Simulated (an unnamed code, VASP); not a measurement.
## Li2O in two plane-wave programs

Aim: how closely do two programs agree when they are given the same cell, functional and k mesh? The cell comes out of the VASP series on this material, whose earlier steps may have relaxed, scaled or displaced it; both programs get it as it stands.

Method: plane waves, with VASP 6.6.1 beside it; relaxation of cell and atoms at r2SCAN, in the unnamed code.

## 1. The starting structure

The structure is cubic, space group Fm-3m (No. 225). Conventional cell: a = 4.568 Å, b = 4.568 Å, c = 4.568 Å, α = 90.00°, β = 90.00°, γ = 90.00°. Nearest to O lie 8 Li at 1.98 Å. Nearest to Li lie 4 O at 1.98 Å. Farther neighbours and most contacts between anions are not listed.

## 2. VASP: relaxation of cell and atoms, r2SCAN

The relaxed volume is the usual yardstick between codes: its relative difference is about their pressure difference at one cell divided by the bulk modulus.

Lines of VASP's logs that name or quote its potential files are left out.

INCAR reads:

```
SYSTEM = Li2O
PREC = Accurate
ENCUT = 650
EDIFF = 1E-06
NELM = 100
ISMEAR = 0
SIGMA = 0.03
LREAL = .FALSE.
ALGO = Normal
METAGGA = R2SCAN
LASPH = .TRUE.
NBANDS = 12
LORBIT = 11
LWAVE = .FALSE.
LCHARG = .FALSE.
KPAR = 4
IBRION = 2
NSW = 50
ISIF = 3
EDIFFG = -0.006
```

POSCAR reads:

```
Li2O
1.0
    0.0000000000      2.2840458133      2.2840458133
    2.2840458133      0.0000000000      2.2840458133
    2.2840458133      2.2840458133      0.0000000000
O Li
1 2
Direct
    0.0000000000      0.0000000000      0.0000000000
    0.7500000000      0.7500000000      0.7500000000
    0.2500000000      0.2500000000      0.2500000000
```

KPOINTS reads:

```
Automatic mesh
0
Gamma
8 8 8
0 0 0
```

The projector-augmented-wave data sets are O and Li_sv (PBE family, release 64).

Started as:

```console
mpirun -np 4 vasp_std
```

Numbers of over 12 decimals in the logs are rounded to 6 here.

What it wrote:

```text
[banner, memory and clock lines left out]
running    4 mpi-ranks, on    1 nodes
 distrk:  each k-point on    1 cores,    4 groups
 distr:  one band on    1 cores,    1 groups

 POSCAR found type information on POSCAR O Li
 POSCAR found :  2 types and       3 ions
|                                                                             |
|               ----> ADVICE to this user running VASP <----                  |
|                                                                             |
|     You enforced a specific xc type in the INCAR file but a different       |
|     [... a line on the potential file left out ...]
|     I HOPE YOU KNOW WHAT YOU ARE DOING!                                     |
|                                                                             |

 LDA part: xc-table for (None), standard interpolation
 POSCAR, INCAR and KPOINTS ok, starting setup
 FFT: planning ... GRIDC
 FFT: planning ... GRID_SOFT
 FFT: planning ... GRID
 WAVECAR not read
 entering main loop
       N       E                     dE             d eps       ncg     rms          rms(c)
DAV:   1     0.485257146092E+02    0.48526E+02   -0.69248E+03   696   0.131E+03
DAV:   2    -0.149199325358E+02   -0.63446E+02   -0.60459E+02   816   0.267E+02
DAV:   3    -0.214032147335E+02   -0.64833E+01   -0.64262E+01  1296   0.623E+01
DAV:   4    -0.214574992042E+02   -0.54284E-01   -0.54274E-01   860   0.799E+00
DAV:   5    -0.214578940643E+02   -0.39486E-03   -0.39485E-03   944   0.511E-01    0.676E+00
DAV:   6    -0.167211779678E+02    0.47367E+01   -0.47577E+00   768   0.136E+01    0.206E+00
DAV:   7    -0.168093876202E+02   -0.88210E-01   -0.22301E-01   744   0.378E+00    0.158E+00
DAV:   8    -0.168495845977E+02   -0.40197E-01   -0.18181E-01   752   0.377E+00    0.808E-01
DAV:   9    -0.168476866701E+02    0.18979E-02   -0.17310E-01   744   0.275E+00    0.692E-01
DAV:  10    -0.168389097258E+02    0.87769E-02   -0.22757E-02   768   0.961E-01    0.223E-01
DAV:  11    -0.168381231853E+02    0.78654E-03   -0.29953E-03   784   0.458E-01    0.251E-02
DAV:  12    -0.168381441995E+02   -0.21014E-04   -0.65595E-05   952   0.682E-02    0.134E-02
DAV:  13    -0.168382158681E+02   -0.71669E-04   -0.21847E-05   868   0.368E-02    0.568E-03
DAV:  14    -0.168382216071E+02   -0.57390E-05   -0.27933E-06   796   0.109E-02    0.572E-04
DAV:  15    -0.168382186029E+02    0.30042E-05   -0.77270E-08   392   0.269E-03    0.438E-04
DAV:  16    -0.168382147517E+02    0.38513E-05   -0.79496E-09   380   0.852E-04    0.132E-04
DAV:  17    -0.168382144641E+02    0.28751E-06   -0.43069E-09   384   0.482E-04
   1 F= -.16838214E+02 E0= -.16838214E+02  d E =-.168382E+02
 curvature:   0.00 expect dE= 0.000E+00 dE for cont linesearch  0.000E+00
 trial: gam= 0.00000 g(F)=  0.384E-48 g(S)=  0.898E-07 ort = 0.000E+00 (trialstep = 0.100E+01)
 search vector abs. value=  0.899E-07
 reached required accuracy - stopping structural energy minimisation
```

OUTCAR, selected parts (step 2):

```text
ion  position               nearest neighbor table
   1  0.000  0.000  0.000-   2 1.98   2 1.98   2 1.98   3 1.98   3 1.98   3 1.98   3 1.98   2 1.98

  LATTYP: Found a face centered cubic cell.
 ALAT       =     4.5680916266

 Subroutine GETGRP returns: Found 48 space group operations
 (whereof 48 operations were pure point group operations)

The static configuration has the point symmetry O_h .

 Found     29 irreducible k-points:

   k-points           NKPTS =     29   k-points in BZ     NKDIM =     29   number of bands    NBANDS=     12

   dimension x,y,z NGX =    28 NGY =   28 NGZ =   28
   dimension x,y,z NGXF=    56 NGYF=   56 NGZF=   56

   ENCUT  =  650.0 eV  47.77 Ry    6.91 a.u.   6.71  6.71  6.71*2*pi/ulx,y,z

   NELECT =      12.0000    total number of electrons

 k-points in reciprocal lattice and weights: Automatic mesh
   0.00000000  0.00000000  0.00000000       0.002
   0.12500000  0.00000000  0.00000000       0.016
   0.25000000  0.00000000  0.00000000       0.016
   0.37500000  0.00000000  0.00000000       0.016
   0.50000000  0.00000000  0.00000000       0.008
   0.12500000  0.12500000  0.00000000       0.012
   0.25000000  0.12500000  0.00000000       0.047
   0.37500000  0.12500000  0.00000000       0.047
   0.50000000  0.12500000  0.00000000       0.047
[...]
-0.37500000  0.50000000  0.12500000       0.023
  -0.25000000  0.50000000  0.25000000       0.012

 average (electrostatic) potential at core
       1 -74.5097       2 -64.7050       3 -64.7050

 E-fermi :   1.3576

 k-point     1 :       0.0000    0.0000    0.0000
  band No.  band energies     occupation
    ...
      2     -42.7792      2.00000
      3     -15.3059      2.00000
      4       1.1174      2.00000
      5       1.1175      2.00000
      6       1.1175      2.00000
      7       7.4971      0.00000
      8      14.4232      0.00000
      9      14.4234      0.00000
     10      14.4234      0.00000
     11      21.6928      0.00000
    ...

 k-point     2 :       0.1250    0.0000    0.0000
  band No.  band energies     occupation
    ...
      2     -42.7909      2.00000
      3     -15.2787      2.00000
      4       0.6144      2.00000
      5       1.0431      2.00000
      6       1.0431      2.00000
      7       7.8996      0.00000
      8      14.4587      0.00000
      9      14.6472      0.00000
     10      14.6473      0.00000
     11      20.1667      0.00000
    ...

 k-point     3 :       0.2500    0.0000    0.0000
  band No.  band energies     occupation
    ...
      2     -42.8240      2.00000
      3     -15.2096      2.00000
      4      -0.4340      2.00000
      5       0.8742      2.00000
      6       0.8742      2.00000
      7       8.9011      0.00000
      8      14.2515      0.00000
      9      14.8622      0.00000
     10      14.8623      0.00000
     11      19.3709      0.00000
    ...

  Total       -0.0013640     -0.0013640     -0.0013640      0.0000000      0.0000000      0.0000000
  in kB       -0.0917023     -0.0917023     -0.0917023      0.0000000      0.0000000      0.0000000
  external PRESSURE =      -0.0917023 kB  Pullay stress =       0.0000000 kB

  energy-cutoff  :      650.00
  volume of cell :       23.83
      direct lattice vectors                 reciprocal lattice vectors
     0.000000000  2.284045813  2.284045813    -0.218909795  0.218909795  0.218909795
     2.284045813  0.000000000  2.284045813     0.218909795 -0.218909795  0.218909795
     2.284045813  2.284045813  0.000000000     0.218909795  0.218909795 -0.218909795

 POSITION                                       TOTAL-FORCE (eV/Angst)
 -----------------------------------------------------------------------------------
      0.00000      0.00000      0.00000         0.000000     -0.000000      0.000000
      3.42607      3.42607      3.42607        -0.000000      0.000000     -0.000000
      1.14202      1.14202      1.14202         0.000000     -0.000000      0.000000
 -----------------------------------------------------------------------------------
    total drift:                                0.000000      0.000000      0.000000

  FREE ENERGIE OF THE ION-ELECTRON SYSTEM (eV)
  ---------------------------------------------------
  free  energy   TOTEN  =       -16.8382144641 eV

  energy  without entropy=      -16.8382144641  energy(sigma->0) =      -16.83821446

 reached required accuracy - stopping structural energy minimisation

 total charge
# of ion       s       p       d       tot
------------------------------------------
    1        1.534   3.543   0.000   5.077
    2        2.034   0.035   0.000   2.069
    3        2.034   0.035   0.000   2.069
--------------------------------------------------
tot          5.601   3.613   0.000   9.214

[... 3 further parts left out ...]
```

## 3. The unnamed code: relaxation of cell and atoms, r2SCAN

The unnamed code runs on its default PAW (the set named soft_2) files.

The same cell, functional, mesh and smearing now go to the unnamed code, which takes its cutoff from its data sets.

input.yaml reads:

```yaml
crystal:
  lattice:
    - [0.0, 2.2840458133, 2.2840458133]
    - [2.2840458133, 0.0, 2.2840458133]
    - [2.2840458133, 2.2840458133, 0.0]
  atoms:
    - { symbol: O, position: [0.0, 0.0, 0.0] }
    - { symbol: Li, position: [0.75, 0.75, 0.75] }
    - { symbol: Li, position: [0.25, 0.25, 0.25] }
hamiltonian:
  xc: r2scan
  pseudopotentials: { kind: paw }
kpoints:
  mp_grid: { grid: [8, 8, 8] }
scf:
  occupations: { method: gaussian, width: 0.03 }
relax:
  f_tol: 0.01
  max_steps: 60
  cell: { stress_tol: 0.05 }
output:
  forces: true
  stress: true
```

Started as:

```console
dft run input.yaml --threads 4 --pin off --max-ram 9216MiB --backend cpu --events-out ev --progress --plain --runs-dir out
```

What it wrote:

```text
Engine: dft, aarch64-unknown-linux-gnu
Pseudopotentials: kind: paw
Pseudopotential: O, paw, valence charge 6, recommended cutoff 500 eV (meta_gga), O.paw
Pseudopotential: Li, paw, valence charge 3, recommended cutoff 500 eV (meta_gga), Li.paw
Functional definition: r2SCAN
  parameter k0 = 0.174
  parameter k1 = 0.065
  parameter a1 = 4.9479
  exchange = r2scan_x(k0 = k0, k1 = k1, a1 = a1)
  correlation = r2scan_c
Crystal: 3 atoms, lattice volume = 23.831 Å³
Basis set: ecut = 500 eV, 609 PW (Γ), exchange–correlation on 96×96×96 points (64 copies of the dense FFT grid, shifted against one another)
Bands: 10, of which v1, the nominal top of the filled ones, is band 6 counted from 1 (5 counted from 0)
Symmetry: 48 space group operations
Space group: Fm-3m (ITA 225), of the structure as read, at distance tolerance 2.9e-5 Å
k-points: 29 of 512
Non-local potential: O, projectors of the file, l = 0: 2, l = 1: 2, l = 2: 1
Non-local potential: Li, projectors of the file, l = 0: 3, l = 1: 2, l = 2: 1
PAW form: soft (Blöchl's): semilocal exchange-correlation on the pseudo side does not see the compensation charge
PAW frozen core: O, regenerated for the run's functional (the file was generated under x = pbe(κ = 0.804, μ = 0.219515), c = pbe(β = 0.066725))
PAW one-centre angular grid: O, 302 points (default); XC on 160 Gauss nodes
PAW one-centre angular grid: Li, 302 points (default); XC on 327 of its mesh's 2665 points in the sphere
Initial density: superposition of atomic densities (neutral atoms: chi_scale 0, normalization atom), corrected by the library's trained network
Initial wavefunctions: pseudopotential atomic-orbital guess
Functional: x = r2scan, c = r2scan; τ floored in thin density (d = 2e-4 eV/Å³)
SCF iter   1: F=—  HF=-982.102541 eV  |F-HF|=—  |Δ(HF+E_count)|=         —  Δρ=6.79e-3  dr2=1.20e-2  dr2_τ=6.34e-2  ethr=1.77e-3  ⟨swp⟩=5.7  Hψ=1689  notcnv=0
preconditioner: auto → none  [insulator: Δε(μ)=5.885 eV  Ē_g=17.608 eV  σ=0.030 eV  W_gap=1.00  n_scr=8 (ndim 8)  ℏωp=21.5 eV  f_vac=0.000  D(μ)=0.00/eV (n_scr^D=0)  ε∞_Penn≈2.5]
SCF iter   2: F=—  HF=-982.197108 eV  |F-HF|=—  |Δ(HF+E_count)|=   9.46e-2  Δρ=5.17e-3  dr2=2.16e-3  dr2_τ=6.72e-4  ethr=1.00e-4  ⟨swp⟩=3.0  Hψ=921  notcnv=0
SCF iter   3: F=—  HF=-982.196906 eV  |F-HF|=—  |Δ(HF+E_count)|=   2.03e-4  Δρ=1.73e-3  dr2=5.20e-4  dr2_τ=4.28e-5  ethr=1.80e-5  ⟨swp⟩=2.1  Hψ=476  notcnv=0
SCF iter   4: F=—  HF=-982.196850 eV  |F-HF|=—  |Δ(HF+E_count)|=   5.59e-5  Δρ=6.39e-4  dr2=4.89e-5  dr2_τ=4.70e-6  ethr=4.33e-6  ⟨swp⟩=1.0  Hψ=290  notcnv=0
SCF iter   5: F=—  HF=-982.196844 eV  |F-HF|=—  |Δ(HF+E_count)|=   5.54e-6  Δρ=1.44e-4  dr2=1.35e-6  dr2_τ=3.31e-7  ethr=4.08e-7  ⟨swp⟩=1.1  Hψ=294  notcnv=0
SCF iter   6: F=-982.196844 eV  HF=-982.196844 eV  |F-HF|=3.21e-8  |Δ(HF+E_count)|=   1.79e-7  Δρ=2.69e-5  dr2=5.24e-8  dr2_τ=8.92e-9  ethr=8.33e-10  ⟨swp⟩=2.0  Hψ=1042  notcnv=0
SCF 1 converged in 6 iterations: F = -982.196844 eV  dr2 = 5.24e-8
  greatest PAW one-centre occupation: 0.999 electrons in one spin orbital (limit 2), on the Li atom at site 2 (counted from 0), in its partial waves of l = 0
relax step   1: F+E_penalty+E_count = -982.19684432 eV  Δ(F+E_penalty+E_count) = +0.000e0 eV  max|allowed force component| = 3.392e-17 eV/Å  Δτ_max = 0.0000 Å  P = +0.275 GPa  Ω = 23.831 Å³  (6 SCF iters, dr2 threshold 1.00e-7 eV, accepted)
[...]
relax step   2: F+E_penalty+E_count = -982.19687203 eV  Δ(F+E_penalty+E_count) = -2.771e-5 eV  max|allowed force component| = 1.187e-16 eV/Å  Δτ_max = 0.0000 Å  P = +0.188 GPa  Ω = 23.855 Å³  energy of the carried Pulay correction = -6.041e-6 eV  (3 SCF iters, dr2 threshold 1.89e-7 eV, accepted)
[...]
relax step   3: F+E_penalty+E_count = -982.19688905 eV  Δ(F+E_penalty+E_count) = -1.702e-5 eV  max|allowed force component| = 1.295e-16 eV/Å  Δτ_max = 0.0000 Å  P = +0.002 GPa  Ω = 23.905 Å³  energy of the carried Pulay correction = -1.907e-5 eV  (4 SCF iters, dr2 threshold 8.81e-8 eV, accepted)
[...]
relax step   4: F+E_penalty+E_count = -982.19690329 eV  Δ(F+E_penalty+E_count) = -1.424e-5 eV  max|allowed force component| = 1.234e-16 eV/Å  Δτ_max = 0.0000 Å  P = +0.002 GPa  Ω = 23.905 Å³  stress off target by 2.31e-3 GPa  SCF on the basis re-selected at this cell (its energy is not comparable with the rows above)  (4 SCF iters)
basis re-selected at this cell: Δ(F+E_penalty+E_count) = -1.424e-5 eV, ΔP = -0.000 GPa vs the last step (what re-selecting the basis moved, of the pressure what is left beyond the Pulay correction that the steps carried, after the strain that the cell walked since its last selection, with what the two solves' SCF thresholds leave and, on support functions, any second-order correction that the steps lacked; it is no m [...]
SCF converged after 4 iterations
Free energy (F): -982.196903 eV
Harris-Foulkes:  -982.196903 eV  (|F-HF|=5.68e-13)
Internal energy: -982.196903 eV  (E = F + TS)
E sigma→0 (E₀):  -982.196903 eV
Fermi energy:    5.617842 eV
--- Per-component energies (eV) ---
  E_band       = -182.789170
  E_kinetic    = 224.593156
  E_local      = -562.317735  (includes V_loc(G=0)·N_el)
  E_nonlocal   = -18.737507
  E_hartree    = 186.535976
  E_xc         = -96.850828
  E_vxc        = -139.486850  (∫ρ·V_xc dr)
  E_paw        = -203.780966  (= ΣΔE_a)
  E_vpaw       = -68.955400  (= ΣTr[D̂ρ^β])
  E_aug_tail   = 0.000911  (compensation charges beyond the density's cutoff)
  E_vtau       = 9.042285  (kinetic-family band-sum trace: ∫τ·v_τ [+ j·A + Jᵃ·Aᵃ] dr)
  E_ewald      = -511.607970
  E_core_change = -0.031941  (= ΣΔE_core)
  E_smearing   = -0.000000  (= −TS)
  E_closure    = -0.000000  (closes the sum)
  Σ components = -982.196903   (vs F -982.196903, Δ=0.00e0)
--- Forces (eV/Å), atoms counted from 1 ---
  atom   1  O     -0.00000000    -0.00000000    -0.00000000
  atom   2  Li    -0.00000000    -0.00000000    -0.00000000
  atom   3  Li     0.00000000     0.00000000     0.00000000
  max |Σ_I F_I| component: 2.78e-17 eV/Å
--- Stress (GPa, compression-positive) ---
        0.002309      -0.000000      -0.000000
        0.000000       0.002309       0.000000
       -0.000000       0.000000       0.002309
  P = ⅓ Tr σ = 0.0023 GPa (0.023 kbar)
--- Relaxed structure (3 steps of the walk, 3 accepted, 1 SCFs on fresh bases) ---
  F+E_penalty+E_count = -982.19690329 eV   max|allowed force component| = 1.234e-16 eV/Å   (the final SCF, on the basis selected at the relaxed cell)
  cell:  # Å, volume = 23.9052 Å³
    - [0, 2.286409, 2.286409]
    - [2.286409, 0, 2.286409]
    - [2.286409, 2.286409, 0]
  atoms:
    - { symbol: O, position: [0, 0, 0] }
    - { symbol: Li, position: [0.750000, 0.750000, 0.750000] }
    - { symbol: Li, position: [0.25, 0.25, 0.25] }
```

Wall time 1.5 s (4 threads of Arm Neoverse V1, shared host); peak memory 0.34 GiB; 4.6 s of CPU time.

## 4. Side by side

Known differences besides the PAW data sets themselves: VASP keeps PBE cores, the unnamed code makes them for the functional; both relaxations stop at a tolerance, which leaves soft axes loose, and VASP keeps its plane-wave basis; the cutoff is 500 eV in the unnamed code and 650 eV in VASP; the unnamed code adds a Pulay correction to the stress that steers its cell, VASP none. Total energies have different zeros and are not compared.

The two programs side by side:

```
                                         quantity  unnamed  VASP  difference
                                      volume (Å³)   23.91  23.83     +0.31 %
edge a after relaxation, in the typed setting (Å)   3.233  3.230     +0.11 %
```

The walks stopped with 0.00 GPa left in the unnamed code and -0.01 GPa in VASP; each walk ends within a tolerance, so the volume difference is uncertain by about these residues over the bulk modulus, most in soft cells.

## 5. What came out

```
difference in volume (relaxation of cell and atoms, r2SCAN) : 0.31 %
```

**Reading.** The difference in volume is 0.31 % (relaxation of cell and atoms, r2SCAN), within the 1.2 % picked in this series as the mark of a large difference, as far as the stopping tolerances let one tell. 1 further run on this material is not shown. Differences of this kind measure data sets and numerical settings, not the functional's error against experiment.

[Lines on the potential files, build, host, timing and source positions are cut from VASP's logs without a mark.]

[Logs are printed without paths, hosts, clocks, repeated set-up lines and the standing remarks that a program may print on its own settings, such as how far it seeks lower states.]

[Hosts, paths, dates, database ids (printed as entryN), source tags and the programs' standing remarks are cut or masked in the printed files.]
